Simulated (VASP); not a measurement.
# YSe (I4/mmm) in VASP: further runs

Runs on YSe. Level: PBEsol. Tasks: single point.

Program: VASP 6.6.1. These are calculated values, not measurements. Logs are shortened: lines on timing, memory, paths and dates and some standing lists are left out, and cuts for length are marked.

## 1. The cell of the first run

The structure is tetragonal, space group I4/mmm (No. 139). The conventional cell has a = 4.127 Å, b = 4.127 Å, c = 5.750 Å, α = 90.00°, β = 90.00°, γ = 90.00°. Y (site symmetry 4/mmm) is surrounded by 6 Se at 2.88 to 2.92 Å. Around Se (site symmetry 4/mmm) lie 6 Y at 2.88 to 2.92 Å.

## 2. Single point, PBEsol (strain +0.015 along x and y, +0.000 along z, atoms carried along)

INCAR reads:

```
SYSTEM = YSe
  ALGO = Normal
  EDIFF = 1E-6
  ENCUT = 520
  GGA = PS
  ISIF = 2
  ISMEAR = 0
  LASPH = .TRUE.
  LCHARG = .FALSE.
  LREAL = .FALSE.
  LWAVE = .FALSE.
  NBANDS = 16
  NELM = 80
  PREC = Accurate
  SIGMA = 0.15
```

KPOINTS reads:

```
k-points
0
G
  14 14 14
  0 0 0
```

POSCAR reads:

```
YSe
1.0
    0.0000000000      2.9181250000      2.8750000000
    2.9181250000      0.0000000000      2.8750000000
    2.9181250000      2.9181250000      0.0000000000
Y Se
1 1
Direct
    0.0000000000      0.0000000000      0.0000000000
    0.5000000000      0.5000000000      0.5000000000
```

Potentials or basis: VASP PAW PBE potentials, release 64 (Y_sv, Se).

The run is started by

```bash
$ cat potpaw_PBE.64/Y_sv/POTCAR potpaw_PBE.64/Se/POTCAR > POTCAR
$ mpirun -np 1 vasp_std > vasp.out
```

OUTCAR:

```text
SYSTEM = YSe
   EDIFF = 1E-6
   ENCUT = 520
   GGA = PS
   ISIF = 2
   ISMEAR = 0
   LASPH = .TRUE.
   LREAL = .FALSE.
   NELM = 80
   PREC = Accurate

 ion  position               nearest neighbor table
   1  0.000  0.000  0.000-   2 2.88   2 2.88   2 2.92   2 2.92   2 2.92   2 2.92
   2  0.500  0.500  0.500-   1 2.88   1 2.88   1 2.92   1 2.92   1 2.92   1 2.92

  LATTYP: Found a body centered tetragonal cell.
 ALAT       =     4.1268519517
 C/A-ratio  =     1.3933138546

  Lattice vectors:

 A1 = (   0.0000000000,  -2.9181250000,  -2.8750000000)
 A2 = (   0.0000000000,   2.9181250000,  -2.8750000000)
 A3 = (   2.9181250000,   0.0000000000,   2.8750000000)

Analysis of symmetry for initial positions (statically):
=====================================================================
 Subroutine PRICEL returns:
 Original cell was already a primitive cell.

 Routine SETGRP: Setting up the symmetry group for a
 body centered tetragonal supercell.

 Subroutine GETGRP returns: Found 16 space group operations
 (whereof 16 operations were pure point group operations)
 out of a pool of 16 trial point group operations.

The static configuration has the point symmetry D_4h.

Analysis of symmetry for dynamics (positions and initial velocities):
=====================================================================
 Subroutine PRICEL returns:
 Original cell was already a primitive cell.

 Routine SETGRP: Setting up the symmetry group for a
 body centered tetragonal supercell.

 Subroutine GETGRP returns: Found 16 space group operations
 (whereof 16 operations were pure point group operations)
 out of a pool of 16 trial point group operations.

The dynamic configuration has the point symmetry D_4h.

 Subroutine INISYM returns: Found 16 space group operations
 (whereof 16 operations are pure point group operations),
 and found     1 'primitive' translations

----------------------------------------------------------------------------------------

                                     Primitive cell

  volume of cell :      48.9639

  direct lattice vectors                    reciprocal lattice vectors
     0.000000000  2.918125000  2.875000000    -0.171342900  0.171342900  0.173913043
     2.918125000  0.000000000  2.875000000     0.171342900 -0.171342900  0.173913043
     2.918125000  2.918125000  0.000000000     0.171342900  0.171342900 -0.173913043

  length of vectors
     4.096471471  4.096471471  4.126851952     0.298265864  0.298265864  0.298265864

  position of ions in fractional coordinates (direct lattice)
     0.000000000  0.000000000  0.000000000
     0.500000000  0.500000000  0.500000000

  ion indices of the primitive-cell ions
   primitive index   ion index
                 1           1
                 2           2

----------------------------------------------------------------------------------------

 KPOINTS: k-points

Automatic generation of k-mesh.
 Grid dimensions read from file:
 generate k-points for:   14   14   14

 Generating k-lattice:

  Cartesian coordinates                     Fractional coordinates (reciprocal lattice)
    -0.012238779  0.012238779  0.012422360     0.071428571  0.000000000  0.000000000
     0.012238779 -0.012238779  0.012422360     0.000000000  0.071428571  0.000000000
     0.012238779  0.012238779 -0.012422360    -0.000000000 -0.000000000  0.071428571

  Length of vectors
     0.021304705  0.021304705  0.021304705

  Shift w.r.t. Gamma in fractional coordinates (k-lattice)
     0.000000000  0.000000000  0.000000000

 Subroutine IBZKPT returns following result:
 ===========================================

 Found    244 irreducible k-points:

 Following reciprocal coordinates:
            Coordinates               Weight
  0.000000  0.000000  0.000000      1.000000
  0.071429  0.000000  0.000000      8.000000
  0.142857  0.000000  0.000000      8.000000
  0.214286  0.000000  0.000000      8.000000
  0.285714 -0.000000  0.000000      8.000000
  0.357143 -0.000000  0.000000      8.000000
[... 16 lines left out ...]
  0.214286  0.142857  0.000000      8.000000
  0.285714  0.142857  0.000000      8.000000
 [... further k-points ...]
   k-points           NKPTS =    244   k-points in BZ     NKDIM =    244   number of bands    NBANDS=     16
   number of dos      NEDOS =    301   number of ions     NIONS =      2
   total plane-waves  NPLWV =  28800
   dimension x,y,z NGX =    30 NGY =   30 NGZ =   32
   dimension x,y,z NGXF=    60 NGYF=   60 NGZF=   64
   ions per type =               1   1
   NGX,Y,Z   is equivalent  to a cutoff of  12.17, 12.17, 12.89 a.u.
   NGXF,Y,Z  is equivalent  to a cutoff of  24.35, 24.35, 25.78 a.u.
 SYSTEM =  YSe
   PREC   = accura    normal or accurate (medium, high low for compatibility)
   ISTART =      0    job   : 0-new  1-cont  2-samecut
   ICHARG =      2    charge: 1-file 2-atom 10-const
   ISPIN  =      1    spin polarized calculation?
   LNONCOLLINEAR =      F non collinear calculations
   LSORBIT =      F    spin-orbit coupling
   LASPH  =      T    aspherical Exc in radial PAW
   ENCUT  =  520.0 eV  38.22 Ry    6.18 a.u.   7.62  7.62  7.67*2*pi/ulx,y,z
   NELM   =     80;   NELMIN=  2; NELMDL= -5     # of ELM steps
   EDIFF  = 0.1E-05   stopping-criterion for ELM
   LREAL  =      F    real-space projection
   EDIFFG = 0.1E-04   stopping-criterion for IOM
   NSW    =      0    number of steps for IOM
   IBRION =     -1    ionic relax: 0-MD 1-quasi-New 2-CG
   NFREE  =      0    steps in history (QN), initial steepest desc. (CG)
   ISIF   =      2    stress and relaxation
   ISYM   =      2    0-nonsym 1-usesym 2-fastsym
   POTIM  = 0.5000    time-step for ionic-motion
   TEBEG  =    0.0;   TEEND  =   0.0 temperature during run
   PSTRESS=    0.0 pullay stress
   NELECT =      17.0000    total number of electrons
   NUPDOWN=      -1.0000    fix difference up-down
   EMIN   =  10.00;   EMAX   =-10.00  energy-range for DOS
   EFERMI =   0.00;   METHOD = LEGACY
   ISMEAR =     0;   SIGMA  =   0.15  broadening in eV -4-tet -1-fermi 0-gaus
   EFERMI_NEDOS =   21; number of points for ismear=-14 and -15
   IALGO  =     38    algorithm
   IMIX   =      4    mixing-type and parameters
     AMIX     =   0.40;   BMIX     =  1.00
     AMIX_MAG =   1.60;   BMIX_MAG =  1.00
  volume/ion in A,a.u.               =      24.48       165.21
  Fermi-wavevector in a.u.,A,eV,Ry     =   1.150622  2.174360 18.013168  1.323931
  Thomas-Fermi vector in A             =   2.287285
   LORBIT       =      0    0 simple, 1 ext, 2 COOP (PROOUT), +10 PAW based schemes
   GGA     = PS    functional components
   LHFCALC =     F    Hartree Fock is set to
   AEXX    =    0.0000 exact exchange contribution
   IVDW    =     0    specifies the selected vdW correction
   LEPSILON=     F    determine dielectric tensor
   LRPA    =     F    only Hartree local field effects (RPA)
 non-spin polarized calculation
 Gauss-broadening in eV      SIGMA  =   0.15
  energy-cutoff  :      520.00
  volume of cell :       48.96
 maximum number of plane-waves:      1339
   NGX = 15   NGY = 15   NGZ = 15

 number of electron      17.0000000 magnetization

 Free energy of the ion-electron system (eV)
  ---------------------------------------------------
  ext. energy  EPLUGINS =         0.00000000
  ---------------------------------------------------
  free energy    TOTEN  =       -14.34433548 eV

  energy without entropy =      -14.33121464  energy(sigma->0) =      -14.33777506

 E-fermi :   5.6184     XC(G=0): -10.1880

 val. band max:        5.6173305424   @ k =  -0.3571   0.0714   0.3571
 cond. band min:       5.6223465633   @ k =   0.3571   0.1429   0.0714
 fundamental gap:      0.0050160209
 Fermi energy:         5.6183580282

 k-point     1 :       0.0000    0.0000    0.0000
  band No.  band energies     occupation
      1     -38.0508      2.00000
      2     -18.0301      2.00000
      3     -18.0301      2.00000
      4     -18.0296      2.00000
      5      -9.4076      2.00000
      6       2.6068      2.00000
[... 8 lines left out ...]
     15      11.7125      0.00000
     16      17.1463      0.00000

 k-point     2 :       0.0714    0.0000    0.0000
  band No.  band energies     occupation
      1     -38.0502      2.00000
      2     -18.0426      2.00000
      3     -18.0310      2.00000
      4     -18.0304      2.00000
      5      -9.3643      2.00000
      6       2.2613      2.00000
[... 8 lines left out ...]
     15      11.9136      0.00000
     16      16.4765      0.00000

 k-point     3 :       0.1429    0.0000    0.0000
  band No.  band energies     occupation
      1     -38.0483      2.00000
      2     -18.0777      2.00000
      3     -18.0336      2.00000
      4     -18.0323      2.00000
      5      -9.2412      2.00000
      6       1.5136      2.00000
[... 8 lines left out ...]
     15      12.4237      0.00000
     16      15.3463      0.00000

 k-point     4 :       0.2143    0.0000    0.0000
  band No.  band energies     occupation
      1     -38.0457      2.00000
      2     -18.1276      2.00000
      3     -18.0374      2.00000
      4     -18.0349      2.00000
      5      -9.0576      2.00000
      6       0.7059      2.00000
[... 8 lines left out ...]
     15      12.7672      0.00000
     16      14.7670      0.00000
[... 324 lines left out ...]
 k-point    22 :       0.1429    0.1429    0.0000
  band No.  band energies     occupation
      1     -38.0474      2.00000
      2     -18.0750      2.00000
      3     -18.0437      2.00000
      4     -18.0437      2.00000
      5      -9.1921      2.00000
      6       1.0822      2.00000
[... 8 lines left out ...]
     15      12.7133      0.00000
     16      15.2732      0.00000

 k-point    23 :       0.2143    0.1429    0.0000
  band No.  band energies     occupation
      1     -38.0453      2.00000
      2     -18.1067      2.00000
      3     -18.0502      2.00000
      4     -18.0468      2.00000
      5      -9.0736      2.00000
      6       0.6145      2.00000
[... 8 lines left out ...]
     15      13.1620      0.00000
     16      14.2141      0.00000

 k-point    24 :       0.2857    0.1429    0.0000
  band No.  band energies     occupation
      1     -38.0427      2.00000
      2     -18.1506      2.00000
      3     -18.0559      2.00000
      4     -18.0492      2.00000
      5      -8.9163      2.00000
      6       0.1572      2.00000
[... 8 lines left out ...]
     15      12.8323      0.00000
     16      13.7433      0.00000

 [... further k-points ...]

------------------------ aborting loop because EDIFF is reached ----------------------------------------

  FORCE on cell =-STRESS in cart. coord.  units (eV):
  Direction    XX          YY          ZZ          XY          YZ          ZX
  --------------------------------------------------------------------------------------
  -------------------------------------------------------------------------------------
  Total       -1.6154015     -1.6154015     -0.9199392      0.0000000     -0.0000000      0.0000000
  in kB      -52.8585725    -52.8585725    -30.1019108      0.0000000     -0.0000000      0.0000000
  external PRESSURE =     -45.2730186 kB  Pullay stress =       0.0000000 kB

 VOLUME and BASIS-vectors are now :
 -----------------------------------------------------------------------------
  energy-cutoff  :      520.00
  volume of cell :       48.96
      direct lattice vectors                 reciprocal lattice vectors
     0.000000000  2.918125000  2.875000000    -0.171342900  0.171342900  0.173913043
     2.918125000  0.000000000  2.875000000     0.171342900 -0.171342900  0.173913043
     2.918125000  2.918125000  0.000000000     0.171342900  0.171342900 -0.173913043

 POSITION                                       TOTAL-FORCE (eV/Angst)
 -----------------------------------------------------------------------------------
      0.00000      0.00000      0.00000         0.000000     -0.000000      0.000000
      2.91812      2.91812      2.87500        -0.000000      0.000000      0.000000
 -----------------------------------------------------------------------------------
    total drift:                               -0.000000      0.000000      0.000000

  FREE ENERGIE OF THE ION-ELECTRON SYSTEM (eV)
  ---------------------------------------------------
  free  energy   TOTEN  =       -14.3443354773 eV

  energy  without entropy=      -14.3312146389  energy(sigma->0) =      -14.33777506
```

Wall time 72 s (1 thread of Intel Xeon 6975P-C (Granite Rapids), shared host); peak memory 0.36 GiB.

Results:

```yaml
Free_energy: -14.3443 eV
Pressure: -4.5 GPa
Band_gap_on_the_k_mesh: none (metal or under the smearing width)
```

Stress tensor (GPa, compression positive):
```
-5.29  0.00  0.00
 0.00 -5.29  0.00
 0.00  0.00 -3.01
```

Caveat: the PAW data sets were made with another functional, which shifts forces and pressure a little.

## 3. Single point, PBEsol (strain +0.030 along x and y, -0.015 along z, atoms carried along)

INCAR reads:

```
SYSTEM = YSe
PREC = Accurate
ENCUT = 520
EDIFF = 1E-6
ISMEAR = 0
SIGMA = 0.15
LREAL = .FALSE.
LASPH = .TRUE.
NELM = 60
ALGO = Normal
ISIF = 2
LWAVE = .FALSE.
LCHARG = .FALSE.
GGA = PS
NBANDS = 16
```

KPOINTS reads:

```
Automatic mesh
0
G
  14 14 14
  0 0 0
```

POSCAR reads:

```
YSe
1.0
    0.0000000000      2.9612500000      2.8318750000
    2.9612500000      0.0000000000      2.8318750000
    2.9612500000      2.9612500000      0.0000000000
Y Se
1 1
Direct
    0.0000000000      0.0000000000      0.0000000000
    0.5000000000      0.5000000000      0.5000000000
```

Potentials or basis: VASP PAW PBE potentials, release 64 (Y_sv, Se).

The run is started by

```bash
$ cat potpaw_PBE.64/Y_sv/POTCAR potpaw_PBE.64/Se/POTCAR > POTCAR
$ mpirun -np 1 vasp_std > vasp.out
```

Run time: 72 s. Hardware: 1 thread of Intel Xeon 6975P-C (Granite Rapids), shared host; peak memory 0.37 GiB.

The run converged. Its results:

| Item | Value |
| --- | --- |
| Free energy | -14.2956 eV |
| Pressure | -5.1 GPa |
| Band gap on the k mesh | none (metal or under the smearing width) |

Stress tensor (GPa, compression positive):
```
-7.31  0.00  0.00
 0.00 -7.31  0.00
 0.00  0.00 -0.60
```

Levels at points of the mesh, in eV from the Fermi level:
| k point | band 6 | band 7 | band 8 | band 9 | band 10 | band 11 | band 12 | band 13 |
| --- | --- | --- | --- | --- | --- | --- | --- | --- |
| (0.00, 0.00, 0.00) | -3.04 | -3.04 | -2.96 | -0.30 | -0.30 | 0.05 | 0.05 | 0.43 |
| (0.50, 0.00, 0.00) | -6.67 | -4.75 | -4.73 | 1.56 | 2.05 | 2.22 | 2.22 | 5.11 |
| (0.50, 0.50, 0.00) | -5.24 | -3.97 | -3.97 | -2.02 | 1.65 | 2.07 | 2.92 | 2.92 |
| (0.50, 0.00, 0.50) | -5.45 | -3.80 | -3.79 | -2.01 | 1.44 | 2.24 | 2.84 | 3.07 |

Caveat: the PAW data sets were made with another functional, which shifts forces and pressure a little.
